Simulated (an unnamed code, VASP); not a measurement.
# Cross-check of MoSe2 between VASP and the unnamed code

Wanted: the spread between two codes on one cell, functional and k mesh. The cell is taken from a series of runs on this material, whose earlier steps may have relaxed, scaled, displaced or heated it; both programs get it as it stands.

Method: plane waves, with VASP 6.6.1 beside it; PBE with D3(BJ), in the unnamed code.

### 1. The starting structure

Symmetry: P6_3/mmc, No. 194, hexagonal system. Conventional cell: a = 3.198 Å, b = 3.198 Å, c = 12.030 Å, α = 90.00°, β = 90.00°, γ = 120.00°. Nearest to Se lie 3 Mo at 2.50 Å. Nearest to Mo lie 6 Se at 2.50 Å. Farther neighbours and most contacts between anions are not listed.

### 2. VASP: zone-centre phonons, PBE with D3(BJ)

Second derivatives magnify differences that forces hide, and they need a tight electronic threshold.

Lines of VASP's logs that name or quote its potential files are left out.

File INCAR:

```
SYSTEM = MoSe2
PREC = Accurate
ENCUT = 500
EDIFF = 1E-08
NELM = 120
ISMEAR = 0
SIGMA = 0.01
LREAL = .FALSE.
ALGO = Normal
GGA = PE
IVDW = 12
NBANDS = 32
LASPH = .TRUE.
LORBIT = 11
LWAVE = .FALSE.
LCHARG = .FALSE.
ISIF = 2
IBRION = 6
NFREE = 2
POTIM = 0.015
NSW = 1
GGA_COMPAT = .FALSE.
EFERMI = MIDGAP
KPAR = 2
```

File POSCAR:

```
MoSe2
1.0
    3.1979559143      0.0000000000      0.0000000000
   -1.5989779572      2.7695110620      0.0000000000
    0.0000000000      0.0000000000     12.0304040530
Se Mo
4 2
Direct
    0.3333333333      0.6666666667      0.6102272253
    0.6666666667      0.3333333333      0.1102272253
    0.3333333333      0.6666666667      0.8897727747
    0.6666666667      0.3333333333      0.3897727747
    0.3333333333      0.6666666667      0.2500000000
    0.6666666667      0.3333333333      0.7500000000
```

File KPOINTS:

```
Automatic mesh
0
Gamma
12 12 3
0 0 0
```

The projector-augmented-wave data sets are Se and Mo_sv (PBE family, release 64).

On the command line:

```sh
mpirun -np 2 vasp_std
```

Numbers of over 12 decimals in the logs are rounded to 6 here.

Output:

```text
[banner, memory and clock lines left out]
running    2 mpi-ranks, on    1 nodes
 distrk:  each k-point on    1 cores,    2 groups
 distr:  one band on    1 cores,    1 groups

 POSCAR found type information on POSCAR SeMo
 POSCAR found :  2 types and       6 ions
 LDA part: xc-table for (Slater+PW92), standard interpolation
 POSCAR, INCAR and KPOINTS ok, starting setup
 FFT: planning ... GRIDC
 FFT: planning ... GRID_SOFT
 FFT: planning ... GRID
 WAVECAR not read
 entering main loop
       N       E                     dE             d eps       ncg     rms          rms(c)
DAV:   1     0.432008240546E+03    0.43201E+03   -0.28663E+04  2728   0.149E+03
DAV:   2    -0.179595774548E+02   -0.44997E+03   -0.43850E+03  2952   0.379E+02
DAV:   3    -0.404924195609E+02   -0.22533E+02   -0.22300E+02  3056   0.732E+01
DAV:   4    -0.409291480169E+02   -0.43673E+00   -0.43430E+00  2864   0.983E+00
DAV:   5    -0.409374716536E+02   -0.83236E-02   -0.83179E-02  3016   0.119E+00    0.277E+01
DAV:   6    -0.397728751844E+02    0.11646E+01   -0.10661E+01  2656   0.180E+01    0.820E+00
DAV:   7    -0.395787197781E+02    0.19416E+00   -0.73433E+00  2640   0.127E+01    0.712E+00
DAV:   8    -0.392137295608E+02    0.36499E+00   -0.14443E+00  2952   0.639E+00    0.187E+00
DAV:   9    -0.392208691553E+02   -0.71396E-02   -0.11513E-01  2960   0.167E+00    0.108E+00
DAV:  10    -0.392159628736E+02    0.49063E-02   -0.27286E-02  2928   0.992E-01    0.124E-01
DAV:  11    -0.392161375100E+02   -0.17464E-03   -0.98434E-04  3032   0.165E-01    0.483E-02
DAV:  12    -0.392161195903E+02    0.17920E-04   -0.19305E-04  2992   0.810E-02    0.207E-02
DAV:  13    -0.392161301070E+02   -0.10517E-04   -0.25713E-05  2912   0.262E-02    0.134E-02
DAV:  14    -0.392161300450E+02    0.61924E-07   -0.70962E-06  3112   0.133E-02    0.274E-03
DAV:  15    -0.392161299181E+02    0.12692E-06   -0.24181E-07  2816   0.240E-03    0.335E-03
DAV:  16    -0.392161299318E+02   -0.13654E-07   -0.16262E-07  3144   0.212E-03    0.116E-04
DAV:  17    -0.392161299242E+02    0.75670E-08   -0.48477E-09  1864   0.354E-04
   1 F= -.42420472E+02 E0= -.42420472E+02  d E =0.000000E+00
[... from here on, the cycles between the ionic steps are left out ...]
   2 F= -.42419430E+02 E0= -.42419430E+02  d E =0.000000E+00
   3 F= -.42419430E+02 E0= -.42419430E+02  d E =0.000000E+00
   4 F= -.42417883E+02 E0= -.42417883E+02  d E =0.000000E+00
   5 F= -.42419178E+02 E0= -.42419178E+02  d E =0.000000E+00
   6 F= -.42418330E+02 E0= -.42418330E+02  d E =0.000000E+00
   7 F= -.42418330E+02 E0= -.42418330E+02  d E =0.000000E+00
   8 F= -.42417203E+02 E0= -.42417203E+02  d E =0.000000E+00
 Finite differences progress:
  Degree of freedom:   4/  4
  Displacement:        1/  2
  Total:               7/  8
 bond charge predicted
       N       E                     dE             d eps       ncg     rms          rms(c)
DAV:   1    -0.391995185553E+02    0.13336E-01   -0.54899E+00  3200   0.161E+01    0.335E-01
DAV:   2    -0.392131020804E+02   -0.13584E-01   -0.14377E-01  3816   0.241E+00    0.130E-01
DAV:   3    -0.392128424066E+02    0.25967E-03   -0.18830E-03  4008   0.263E-01    0.715E-02
DAV:   4    -0.392128504948E+02   -0.80882E-05   -0.63467E-04  3936   0.129E-01    0.398E-02
DAV:   5    -0.392128527189E+02   -0.22241E-05   -0.84611E-05  4272   0.519E-02    0.241E-02
DAV:   6    -0.392128545117E+02   -0.17928E-05   -0.13491E-05  4152   0.234E-02    0.112E-02
DAV:   7    -0.392128546681E+02   -0.15636E-06   -0.29492E-06  4200   0.105E-02    0.355E-03
DAV:   8    -0.392128546418E+02    0.26284E-07   -0.10916E-06  3968   0.630E-03    0.131E-03
DAV:   9    -0.392128546234E+02    0.18420E-07   -0.13120E-07  4136   0.202E-03    0.719E-04
DAV:  10    -0.392128546245E+02   -0.10641E-08   -0.88072E-09  2104   0.582E-04
   9 F= -.42417203E+02 E0= -.42417203E+02  d E =0.000000E+00
 Finite differences progress:
  Degree of freedom:   4/  4
  Displacement:        2/  2
  Total:               8/  8
```

Hardware: 2 MPI ranks of Intel Xeon 6975P-C (Granite Rapids), shared host.

OUTCAR, selected parts (step 2):

```text
ion  position               nearest neighbor table
   1  0.333  0.667  0.610-   6 2.50   6 2.50   6 2.50
   2  0.667  0.333  0.110-   5 2.50   5 2.50   5 2.50
   3  0.333  0.667  0.890-   6 2.50   6 2.50   6 2.50
   4  0.667  0.333  0.390-   5 2.50   5 2.50   5 2.50
   5  0.333  0.667  0.250-   2 2.50   4 2.50   2 2.50   4 2.50   2 2.50   4 2.50
   6  0.667  0.333  0.750-   1 2.50   3 2.50   1 2.50   3 2.50   1 2.50   3 2.50

  LATTYP: Found a hexagonal cell.
 ALAT       =     3.1979559143
 C/A-ratio  =     3.7619042837

 Subroutine GETGRP returns: Found 24 space group operations
 (whereof 12 operations were pure point group operations)

The static configuration has the point symmetry D_3d.
 The point group associated with its full space group is D_6h.

 Found     38 irreducible k-points:

   k-points           NKPTS =     38   k-points in BZ     NKDIM =     38   number of bands    NBANDS=     32

   dimension x,y,z NGX =    24 NGY =   24 NGZ =   90
   dimension x,y,z NGXF=    48 NGYF=   48 NGZF=  180

   ENCUT  =  500.0 eV  36.75 Ry    6.06 a.u.   5.83  5.83 21.93*2*pi/ulx,y,z

   NELECT =      52.0000    total number of electrons

 k-points in reciprocal lattice and weights: Automatic mesh
   0.00000000  0.00000000  0.00000000       0.002
   0.08333333  0.00000000  0.00000000       0.014
   0.16666667  0.00000000  0.00000000       0.014
   0.25000000  0.00000000  0.00000000       0.014
   0.33333333  0.00000000  0.00000000       0.014
   0.41666667  0.00000000  0.00000000       0.014
   0.50000000  0.00000000  0.00000000       0.007
   0.08333333  0.08333333  0.00000000       0.014
   0.16666667  0.08333333  0.00000000       0.028
[...]
0.33333333  0.25000000  0.33333333       0.056
   0.33333333  0.33333333  0.33333333       0.009

 Edisp (eV)   -3.20435

 average (electrostatic) potential at core
       1 -50.5735       2 -50.5724       3 -50.5678       4 -50.5695       5 -73.7919
       6 -73.7919

 E-fermi :   8.4472

 k-point     1 :       0.0000    0.0000    0.0000
  band No.  band energies     occupation
    ...
     22       6.5564      2.00000
     23       6.6854      2.00000
     24       6.6854      2.00000
     25       7.9298      2.00000
     26       8.2464      2.00000
     27      10.6263      0.00000
     28      10.6263      0.00000
     29      10.6832      0.00000
     30      10.6832      0.00000
     31      10.8211      0.00000
    ...

 k-point     2 :       0.0833    0.0000    0.0000
  band No.  band energies     occupation
    ...
     22       6.5161      2.00000
     23       6.6007      2.00000
     24       6.6554      2.00000
     25       7.9041      2.00000
     26       7.9899      2.00000
     27      10.4505      0.00000
     28      10.4763      0.00000
     29      10.5014      0.00000
     30      10.5364      0.00000
     31      10.7222      0.00000
    ...

 k-point     3 :       0.1667    0.0000    0.0000
  band No.  band energies     occupation
    ...
     22       6.1218      2.00000
     23       6.3994      2.00000
     24       6.6788      2.00000
     25       7.2784      2.00000
     26       7.4416      2.00000
     27       9.7341      0.00000
     28      10.0682      0.00000
     29      10.1396      0.00000
     30      10.3602      0.00000
     31      10.7195      0.00000
    ...

  FREE ENERGIE OF THE ION-ELECTRON SYSTEM (eV)
  ---------------------------------------------------
  free  energy   TOTEN  =       -42.4172032246 eV

  energy  without entropy=      -42.4172032246  energy(sigma->0) =      -42.41720322

 Eigenvectors and eigenvalues of the dynamical matrix
 ----------------------------------------------------

   1 f  =   10.990857 THz    69.057590 2PiTHz  366.615521 cm-1    45.454511 meV
             X         Y         Z           dx          dy          dz
     -0.000000  1.846341  7.341280    -0.000000   -0.000000   -0.314873
      1.598978  0.923170  1.326078    -0.000000   -0.000000    0.314873
     -0.000000  1.846341 10.704326    -0.000000   -0.000000   -0.314873
      1.598978  0.923170  4.689124    -0.000000   -0.000000    0.314873
     -0.000000  1.846341  3.007601     0.000000    0.000000   -0.549281
      1.598978  0.923170  9.022803     0.000000    0.000000    0.549281

   2 f  =   10.777847 THz    67.719208 2PiTHz  359.510266 cm-1    44.573572 meV
             X         Y         Z           dx          dy          dz
     -0.000000  1.846341  7.341280    -0.000000    0.000000    0.307360
      1.598978  0.923170  1.326078    -0.000000    0.000000    0.307360
     -0.000000  1.846341 10.704326    -0.000000    0.000000    0.307360
      1.598978  0.923170  4.689124    -0.000000    0.000000    0.307360
     -0.000000  1.846341  3.007601     0.000000   -0.000000   -0.557728
      1.598978  0.923170  9.022803     0.000000   -0.000000   -0.557728

   3 f  =    8.801456 THz    55.301181 2PiTHz  293.584981 cm-1    36.399882 meV
             X         Y         Z           dx          dy          dz
     -0.000000  1.846341  7.341280     0.144749   -0.271255   -0.000000
      1.598978  0.923170  1.326078     0.144749   -0.271255    0.000000
     -0.000000  1.846341 10.704326     0.144749   -0.271255    0.000000
      1.598978  0.923170  4.689124     0.144749   -0.271255    0.000000
     -0.000000  1.846341  3.007601    -0.262520    0.491956   -0.000000
      1.598978  0.923170  9.022803    -0.262520    0.491956   -0.000000

   4 f  =    8.801456 THz    55.301181 2PiTHz  293.584981 cm-1    36.399882 meV
             X         Y         Z           dx          dy          dz
     -0.000000  1.846341  7.341280    -0.271255   -0.144749    0.000000
      1.598978  0.923170  1.326078    -0.271255   -0.144749    0.000000
     -0.000000  1.846341 10.704326    -0.271255   -0.144749   -0.000000
      1.598978  0.923170  4.689124    -0.271255   -0.144749   -0.000000
     -0.000000  1.846341  3.007601     0.491956    0.262520    0.000000
      1.598978  0.923170  9.022803     0.491956    0.262520   -0.000000

   5 f  =    8.778871 THz    55.159275 2PiTHz  292.831627 cm-1    36.306478 meV
             X         Y         Z           dx          dy          dz
     -0.000000  1.846341  7.341280    -0.144424    0.270648   -0.000000
      1.598978  0.923170  1.326078     0.144424   -0.270648    0.000000
     -0.000000  1.846341 10.704326    -0.144424    0.270648    0.000000
      1.598978  0.923170  4.689124     0.144424   -0.270648   -0.000000
     -0.000000  1.846341  3.007601    -0.262876    0.492624    0.000000
      1.598978  0.923170  9.022803     0.262876   -0.492624    0.000000

   6 f  =    8.778871 THz    55.159275 2PiTHz  292.831627 cm-1    36.306478 meV
             X         Y         Z           dx          dy          dz
     -0.000000  1.846341  7.341280     0.270648    0.144424    0.000000
      1.598978  0.923170  1.326078    -0.270648   -0.144424   -0.000000
     -0.000000  1.846341 10.704326     0.270648    0.144424   -0.000000
      1.598978  0.923170  4.689124    -0.270648   -0.144424    0.000000
     -0.000000  1.846341  3.007601     0.492624    0.262876   -0.000000
      1.598978  0.923170  9.022803    -0.492624   -0.262876    0.000000

   7 f  =    7.909261 THz    49.695352 2PiTHz  263.824548 cm-1    32.710060 meV
             X         Y         Z           dx          dy          dz
     -0.000000  1.846341  7.341280     0.000000   -0.000000    0.500000
      1.598978  0.923170  1.326078     0.000000    0.000000    0.500000
     -0.000000  1.846341 10.704326     0.000000   -0.000000   -0.500000
      1.598978  0.923170  4.689124     0.000000    0.000000   -0.500000
     -0.000000  1.846341  3.007601    -0.000000   -0.000000   -0.000000
      1.598978  0.923170  9.022803    -0.000000    0.000000   -0.000000

   8 f  =    7.411685 THz    46.568992 2PiTHz  247.227210 cm-1    30.652254 meV
             X         Y         Z           dx          dy          dz
     -0.000000  1.846341  7.341280    -0.000000   -0.000000    0.500000
      1.598978  0.923170  1.326078     0.000000   -0.000000   -0.500000
     -0.000000  1.846341 10.704326    -0.000000   -0.000000   -0.500000
      1.598978  0.923170  4.689124     0.000000   -0.000000    0.500000
     -0.000000  1.846341  3.007601    -0.000000    0.000000    0.000000
      1.598978  0.923170  9.022803     0.000000   -0.000000   -0.000000

   9 f  =    5.335075 THz    33.521263 2PiTHz  177.958938 cm-1    22.064086 meV
             X         Y         Z           dx          dy          dz
     -0.000000  1.846341  7.341280    -0.235392    0.441124   -0.000000
      1.598978  0.923170  1.326078    -0.235392    0.441124    0.000000
     -0.000000  1.846341 10.704326     0.235392   -0.441124    0.000000
      1.598978  0.923170  4.689124     0.235392   -0.441124    0.000000
     -0.000000  1.846341  3.007601     0.000000    0.000000    0.000000
      1.598978  0.923170  9.022803     0.000000   -0.000000   -0.000000

  10 f  =    5.335075 THz    33.521263 2PiTHz  177.958938 cm-1    22.064086 meV
             X         Y         Z           dx          dy          dz
     -0.000000  1.846341  7.341280    -0.441124   -0.235392   -0.000000
      1.598978  0.923170  1.326078    -0.441124   -0.235392    0.000000
     -0.000000  1.846341 10.704326     0.441124    0.235392    0.000000
      1.598978  0.923170  4.689124     0.441124    0.235392   -0.000000
     -0.000000  1.846341  3.007601    -0.000000   -0.000000   -0.000000
      1.598978  0.923170  9.022803     0.000000    0.000000    0.000000

  11 f  =    5.146575 THz    32.336886 2PiTHz  171.671270 cm-1    21.284515 meV
             X         Y         Z           dx          dy          dz
     -0.000000  1.846341  7.341280     0.235393   -0.441124   -0.000000
      1.598978  0.923170  1.326078    -0.235393    0.441124    0.000000
     -0.000000  1.846341 10.704326    -0.235393    0.441124    0.000000
      1.598978  0.923170  4.689124     0.235393   -0.441124   -0.000000
     -0.000000  1.846341  3.007601    -0.000000   -0.000000   -0.000000
      1.598978  0.923170  9.022803     0.000000    0.000000   -0.000000

  12 f  =    5.146575 THz    32.336886 2PiTHz  171.671270 cm-1    21.284515 meV
             X         Y         Z           dx          dy          dz
     -0.000000  1.846341  7.341280    -0.441124   -0.235393   -0.000000
      1.598978  0.923170  1.326078     0.441124    0.235393    0.000000
     -0.000000  1.846341 10.704326     0.441124    0.235393    0.000000
      1.598978  0.923170  4.689124    -0.441124   -0.235393   -0.000000
     -0.000000  1.846341  3.007601    -0.000000    0.000000   -0.000000
      1.598978  0.923170  9.022803     0.000000    0.000000   -0.000000

  13 f  =    2.683763 THz    16.862577 2PiTHz   89.520682 cm-1    11.099145 meV
             X         Y         Z           dx          dy          dz
     -0.000000  1.846341  7.341280     0.000000   -0.000000    0.388401
      1.598978  0.923170  1.326078    -0.000000    0.000000   -0.388401
     -0.000000  1.846341 10.704326     0.000000   -0.000000    0.388401
      1.598978  0.923170  4.689124    -0.000000    0.000000   -0.388401
     -0.000000  1.846341  3.007601    -0.000000    0.000000   -0.445297
      1.598978  0.923170  9.022803     0.000000   -0.000000    0.445297
    [... 42 further lines ...]
      1.598978  0.923170  4.689124    -0.321562   -0.228181   -0.000000
     -0.000000  1.846341  3.007601    -0.354606   -0.251629   -0.000000
      1.598978  0.923170  9.022803    -0.354606   -0.251629   -0.000000

 ELASTIC MODULI CONTR FROM IONIC RELAXATION (kBar)
 Direction    XX          YY          ZZ          XY          YZ          ZX
 --------------------------------------------------------------------------------
 XX        -431.6338   -197.1714   -751.8139      0.0000      0.0000      0.0000
 YY        -197.1714   -431.6338   -751.8139      0.0000      0.0000     -0.0000
 ZZ        -751.8139   -751.8139  -1797.7716      0.0000      0.0000      0.0000
 XY           0.0000      0.0000      0.0000   -117.2312      0.0000      0.0000
 YZ          -0.0000     -0.0000      0.0000     -0.0000  -1097.6810      0.0000
 ZX           0.0000     -0.0000      0.0000     -0.0000      0.0000  -1097.6793
 --------------------------------------------------------------------------------

 total charge
# of ion       s       p       d       tot
------------------------------------------
    1        1.485   2.350   0.078   3.913
    2        1.485   2.350   0.078   3.913
    3        1.485   2.350   0.078   3.913
    4        1.485   2.350   0.078   3.913
    5        2.285   6.204   4.030  12.520
    6        2.285   6.204   4.030  12.520
--------------------------------------------------
tot         10.510  21.807   8.372  40.690

[... 1 further part left out ...]
```

CONTCAR:

```
MoSe2
   1.00000000000000
     3.1979559143000000    0.0000000000000000    0.0000000000000000
    -1.5989779572000000    2.7695110619999999    0.0000000000000000
     0.0000000000000000    0.0000000000000000   12.0304040529999998
  Se              Mo
     4     2
Direct
     0.3333333332999970    0.6666666667000030    0.6102272253000010
     0.6666666667000030    0.3333333332999970    0.1102272253000010
     0.3333333332999970    0.6666666667000030    0.8897727746999990
     0.6666666667000030    0.3333333332999970    0.3897727746999990
     0.3333333332999971    0.6666666667000031    0.2487531590847724
     0.6666666667000030    0.3333333332999970    0.7500000000000000
```

The last energy, forces, stress and levels in OUTCAR belong to the last displaced cell, not to the cell of POSCAR.

Levels, forces or a CONTCAR printed for this step are those of its last displaced cell, not of the structure at rest.

[end of part 1 of 2]

[Lines on the potential files, build, host, timing and source positions are cut from VASP's logs without a mark.]

[Logs are printed without paths, hosts, clocks, repeated set-up lines and the standing remarks that a program may print on its own settings, such as how far it seeks lower states.]

[Hosts, paths, dates, database ids (printed as entryN), source tags and the programs' standing remarks are cut or masked in the printed files.]

[VASP runs that did not converge can be left out without a line of their own.]
